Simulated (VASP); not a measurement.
# ZrIn3 (I4/mmm) in VASP: further runs

The runs below take ZrIn3 through single point, with PBE.

All numbers are computed with VASP 6.6.1; they aren't measurements. Logs are shortened: lines on timing, memory, paths and dates and some standing lists are left out, and cuts for length are marked.

**1. The crystal as given**

The structure is tetragonal, space group I4/mmm (No. 139). Conventional cell: a = 4.263 Å, b = 4.263 Å, c = 9.870 Å, α = 90.00°, β = 90.00°, γ = 90.00°. Around In (site symmetry 4/mmm) lie 4 Zr at 3.01 Å and 8 In at 3.26 Å. Around In (site symmetry -4m2) lie 8 In at 3.01 to 3.26 Å and 4 Zr at 3.26 Å. Zr (site symmetry 4/mmm) is surrounded by 12 In at 3.01 to 3.26 Å.

The cell comes from a database or a generator and needn't be the stable form of this composition.

**2. Single point, PBE**

INCAR

```
SYSTEM = ZrIn3
PREC = Normal
ENCUT = 400
EDIFF = 1E-6
ISMEAR = 0
SIGMA = 0.2
LREAL = .False.
LASPH = .True.
NELM = 100
ALGO = Normal
ISIF = 2
LWAVE = .False.
LCHARG = .False.
GGA = PE
ADDGRID = .False.
```

KPOINTS

```
regular mesh
0
Gamma
  4 4 4
  0 0 0
```

POSCAR

```
ZrIn3
1.0
   -2.1315156524      2.1315156524      4.9351089077
    2.1315156524     -2.1315156524      4.9351089077
    2.1315156524      2.1315156524     -4.9351089077
In Zr
3 1
Direct
    0.5000000000      0.5000000000      0.0000000000
    0.7500000000      0.2500000000      0.5000000000
    0.2500000000      0.7500000000      0.5000000000
    0.0000000000      0.0000000000      0.0000000000
```

Potentials or basis: VASP PAW PBE potentials, release 64 (In, Zr_sv).

The run is started by

```bash
$ cat potpaw_PBE.64/In/POTCAR potpaw_PBE.64/Zr_sv/POTCAR > POTCAR
$ mpirun -np 1 vasp_std > vasp.out
```

OUTCAR:

```text
SYSTEM = ZrIn3
   PREC = Normal
   ENCUT = 400
   EDIFF = 1E-6
   ISMEAR = 0
   LREAL = .False.
   LASPH = .True.
   NELM = 100
   ISIF = 2
   GGA = PE

 Found     13 irreducible k-points:

 Following reciprocal coordinates:
            Coordinates               Weight
  0.000000  0.000000  0.000000      1.000000
  0.250000  0.000000  0.000000      8.000000
  0.500000  0.000000  0.000000      4.000000
  0.250000  0.250000  0.000000      8.000000
  0.500000  0.250000 -0.000000     16.000000
 -0.250000  0.250000  0.000000      4.000000
   k-points           NKPTS =     13   k-points in BZ     NKDIM =     13   number of bands    NBANDS=     14
   number of dos      NEDOS =    301   number of ions     NIONS =      4
   total plane-waves  NPLWV =  21952
   dimension x,y,z NGX =    28 NGY =   28 NGZ =   28
   dimension x,y,z NGXF=    56 NGYF=   56 NGZF=   56
   ions per type =               3   1
   NGX,Y,Z   is equivalent  to a cutoff of   8.05,  8.05,  8.05 a.u.
   NGXF,Y,Z  is equivalent  to a cutoff of  16.10, 16.10, 16.10 a.u.
 SYSTEM =  ZrIn3
   PREC   = normal    normal or accurate (medium, high low for compatibility)
   ISTART =      0    job   : 0-new  1-cont  2-samecut
   ICHARG =      2    charge: 1-file 2-atom 10-const
   ISPIN  =      1    spin polarized calculation?
   LNONCOLLINEAR =      F non collinear calculations
   LSORBIT =      F    spin-orbit coupling
   LASPH  =      T    aspherical Exc in radial PAW
   ENCUT  =  400.0 eV  29.40 Ry    5.42 a.u.   9.43  9.43  9.43*2*pi/ulx,y,z
   NELM   =    100;   NELMIN=  2; NELMDL= -5     # of ELM steps
   EDIFF  = 0.1E-05   stopping-criterion for ELM
   LREAL  =      F    real-space projection
   EDIFFG = 0.1E-04   stopping-criterion for IOM
   NSW    =      0    number of steps for IOM
   IBRION =     -1    ionic relax: 0-MD 1-quasi-New 2-CG
   NFREE  =      0    steps in history (QN), initial steepest desc. (CG)
   ISIF   =      2    stress and relaxation
   ISYM   =      2    0-nonsym 1-usesym 2-fastsym
   POTIM  = 0.5000    time-step for ionic-motion
   TEBEG  =    0.0;   TEEND  =   0.0 temperature during run
   PSTRESS=    0.0 pullay stress
   NELECT =      21.0000    total number of electrons
   NUPDOWN=      -1.0000    fix difference up-down
   EMIN   =  10.00;   EMAX   =-10.00  energy-range for DOS
   EFERMI =   0.00;   METHOD = LEGACY
   ISMEAR =     0;   SIGMA  =   0.20  broadening in eV -4-tet -1-fermi 0-gaus
   EFERMI_NEDOS =   21; number of points for ismear=-14 and -15
   IALGO  =     38    algorithm
   IMIX   =      4    mixing-type and parameters
     AMIX     =   0.40;   BMIX     =  1.00
     AMIX_MAG =   1.60;   BMIX_MAG =  1.00
  volume/ion in A,a.u.               =      22.42       151.31
  Fermi-wavevector in a.u.,A,eV,Ry     =   1.009028  1.906787 13.852609  1.018138
  Thomas-Fermi vector in A             =   2.141931
   LORBIT       =      0    0 simple, 1 ext, 2 COOP (PROOUT), +10 PAW based schemes
   GGA     = PE    functional components
   LHFCALC =     F    Hartree Fock is set to
   AEXX    =    0.0000 exact exchange contribution
   IVDW    =     0    specifies the selected vdW correction
   LEPSILON=     F    determine dielectric tensor
   LRPA    =     F    only Hartree local field effects (RPA)
 non-spin polarized calculation
 Gauss-broadening in eV      SIGMA  =   0.20
  energy-cutoff  :      400.00
  volume of cell :       89.69
 maximum number of plane-waves:      1643
   NGX = 19   NGY = 19   NGZ = 19

 number of electron      21.0000001 magnetization

 Free energy of the ion-electron system (eV)
  ---------------------------------------------------
  ext. energy  EPLUGINS =         0.00000000
  ---------------------------------------------------
  free energy    TOTEN  =       -17.08991635 eV

  energy without entropy =      -17.05860811  energy(sigma->0) =      -17.07426223

 E-fermi :   6.8714     XC(G=0): -10.6531

 val. band max:        6.8195932531   @ k =   0.5000   0.5000   0.5000
 cond. band min:       6.9363550860   @ k =   0.2500   0.0000   0.0000
 fundamental gap:      0.1167618328
 Fermi energy:         6.8713626576

 k-point     1 :       0.0000    0.0000    0.0000
  band No.  band energies     occupation
      1     -42.0882      2.00000
      2     -20.1592      2.00000
      3     -20.1592      2.00000
      4     -20.0786      2.00000
      5      -2.6174      2.00000
      6       3.3297      2.00000
      7       4.4425      2.00000
      8       5.8212      2.00000
      9       5.8212      2.00000
     10       5.8534      2.00000
     11       7.0956      0.11282
     12       8.3986      0.00000
     13       8.9649      0.00000
     14       8.9649      0.00000

 k-point     2 :       0.2500    0.0000    0.0000
  band No.  band energies     occupation
      1     -42.0878      2.00000
      2     -20.1747      2.00000
      3     -20.1504      2.00000
      4     -20.0769      2.00000
      5      -1.9287      2.00000
      6       2.5190      2.00000
      7       3.5678      2.00000
      8       4.8536      2.00000
      9       5.8957      2.00000
     10       6.1772      2.00000
     11       6.9364      0.64583
     12       8.0798      0.00000
     13       9.1321      0.00000
     14       9.5607      0.00000

 k-point     3 :       0.5000    0.0000    0.0000
  band No.  band energies     occupation
      1     -42.0875      2.00000
      2     -20.1902      2.00000
      3     -20.1416      2.00000
      4     -20.0753      2.00000
      5      -0.1165      2.00000
      6       0.1603      2.00000
      7       3.5451      2.00000
      8       3.5973      2.00000
      9       5.8206      2.00000
     10       6.6349      1.90551
     11       7.5184      0.00000
     12       8.7151      0.00000
     13       9.5059      0.00000
     14       9.6313      0.00000

 k-point     4 :       0.2500    0.2500    0.0000
  band No.  band energies     occupation
      1     -42.0869      2.00000
      2     -20.1745      2.00000
      3     -20.1665      2.00000
      4     -20.0758      2.00000
      5      -1.0705      2.00000
      6       1.9621      2.00000
      7       3.0076      2.00000
      8       4.2885      2.00000
      9       5.8174      2.00000
     10       5.8660      2.00000
     11       6.6252      1.91830
     12       8.6230      0.00000
     13       8.7720      0.00000
     14       9.8488      0.00000

 k-point     5 :       0.5000    0.2500   -0.0000
  band No.  band energies     occupation
      1     -42.0860      2.00000
      2     -20.1900      2.00000
      3     -20.1658      2.00000
      4     -20.0732      2.00000
      5       0.1906      2.00000
      6       0.9974      2.00000
      7       2.7805      2.00000
      8       4.4557      2.00000
      9       5.1864      2.00000
     10       5.8882      2.00000
     11       6.2160      2.00000
     12       8.1672      0.00000
     13       8.9230      0.00000
     14       9.0240      0.00000

 k-point     6 :      -0.2500    0.2500    0.0000
  band No.  band energies     occupation
      1     -42.0869      2.00000
      2     -20.1741      2.00000
      3     -20.1659      2.00000
      4     -20.0743      2.00000
      5      -1.4654      2.00000
      6       3.2910      2.00000
      7       3.6760      2.00000
      8       4.0348      2.00000
      9       5.0750      2.00000
     10       5.5505      2.00000
     11       5.9640      2.00000
     12       8.9716      0.00000
     13       9.3700      0.00000
     14       9.4311      0.00000

 [... further k-points ...]

------------------------ aborting loop because EDIFF is reached ----------------------------------------

  FORCE on cell =-STRESS in cart. coord.  units (eV):
  Direction    XX          YY          ZZ          XY          YZ          ZX
  --------------------------------------------------------------------------------------
  -------------------------------------------------------------------------------------
  Total        0.9526821      0.9526821      1.4288342      0.0000000     -0.0000000      0.0000000
  in kB       17.0186378     17.0186378     25.5245812      0.0000000     -0.0000000      0.0000000
  external PRESSURE =      19.8539523 kB  Pullay stress =       0.0000000 kB

 VOLUME and BASIS-vectors are now :
 -----------------------------------------------------------------------------
  energy-cutoff  :      400.00
  volume of cell :       89.69
      direct lattice vectors                 reciprocal lattice vectors
    -2.131515652  2.131515652  4.935108908     0.000000000  0.234574867  0.101314887
     2.131515652 -2.131515652  4.935108908     0.234574867  0.000000000  0.101314887
     2.131515652  2.131515652 -4.935108908     0.234574867  0.234574867  0.000000000

 POSITION                                       TOTAL-FORCE (eV/Angst)
 -----------------------------------------------------------------------------------
      0.00000      0.00000      4.93511         0.000000     -0.000000      0.000000
      0.00000      2.13152      2.46755        -0.000000      0.000000      0.000000
      2.13152      0.00000      2.46755         0.000000     -0.000000     -0.000000
      0.00000      0.00000      0.00000         0.000000     -0.000000      0.000000
 -----------------------------------------------------------------------------------
    total drift:                               -0.000000     -0.000000     -0.000000

  FREE ENERGIE OF THE ION-ELECTRON SYSTEM (eV)
  ---------------------------------------------------
  free  energy   TOTEN  =       -17.0899163512 eV

  energy  without entropy=      -17.0586081068  energy(sigma->0) =      -17.07426223
```

It took 7.5 s on 1 thread of Intel Xeon Platinum 8488C (Sapphire Rapids), shared host; peak memory 0.16 GiB.

These settings aren't checked as converged: the numbers below hold their error.

Results:

| Quantity | Value |
| --- | --- |
| Free energy | -17.0899 eV |
| Pressure | 2.0 GPa |
| Band gap on the k mesh | none (metal or under the smearing width) |

Caveat: the k mesh is coarse (spacing up to 0.52 Å⁻¹), so the values aren't converged.

**3. Single point, PBE**

Edit INCAR of step 2 so:

```diff
@@ -1,3 +1,3 @@
 SYSTEM = ZrIn3
-PREC = Normal
+PREC = Accurate
 ENCUT = 400
@@ -6,3 +6,3 @@
 SIGMA = 0.2
-LREAL = .False.
+LREAL = Auto
 LASPH = .True.
```

KPOINTS is that of step 2.

POSCAR is that of step 2.

Potentials or basis: VASP PAW PBE potentials, release 64 (In, Zr_sv).

The run is started by

```bash
$ cat potpaw_PBE.64/In/POTCAR potpaw_PBE.64/Zr_sv/POTCAR > POTCAR
$ mpirun -np 1 vasp_std > vasp.out
```

It took 25 s on 1 thread of Intel Xeon Platinum 8488C (Sapphire Rapids), shared host; peak memory 0.25 GiB.

These settings aren't checked as converged: the numbers below hold their error.

Results:

```yaml
Free_energy: -17.0908 eV
Pressure: 2.0 GPa
Band_gap_on_the_k_mesh: none (metal or under the smearing width)
```

Caveat: the k mesh is coarse (spacing up to 0.52 Å⁻¹), so the values aren't converged.

**4. Single point, PBE**

Edit INCAR of step 3 so:

```diff
@@ -3,6 +3,6 @@
 ENCUT = 400
-EDIFF = 1E-6
+EDIFF = 0.01
 ISMEAR = 0
 SIGMA = 0.2
-LREAL = Auto
+LREAL = .False.
 LASPH = .True.
```

KPOINTS is that of step 3.

POSCAR is that of step 3.

The run is started by

```bash
$ cat potpaw_PBE.64/In/POTCAR potpaw_PBE.64/Zr_sv/POTCAR > POTCAR
$ mpirun -np 1 vasp_std > vasp.out
```

Wall time 11 s (1 thread of Intel Xeon Platinum 8488C (Sapphire Rapids), shared host); peak memory 0.23 GiB.

The run converged, but some of its settings lie outside the range that counts as converged, so its numbers aren't taken as properties of the crystal.

What came out:

```
Free energy            : -17.0900 eV
Pressure               : 1.8 GPa
Band gap on the k mesh : none (metal or under the smearing width)
```

Caveat: the k mesh is coarse (spacing up to 0.52 Å⁻¹), so the values aren't converged.

**5. For comparison**

An earlier run on the cell as given: functional PBE; potentials or basis VASP PAW PBE potentials, release 64 (In_d, Zr_sv); cutoff 520 eV; k mesh 9 × 9 × 9; occupations fermi-dirac, width 0.05 eV; no spin polarisation.

* Pressure: 1.6 GPa
* Band gap on the k mesh: none (metal or under the smearing width)
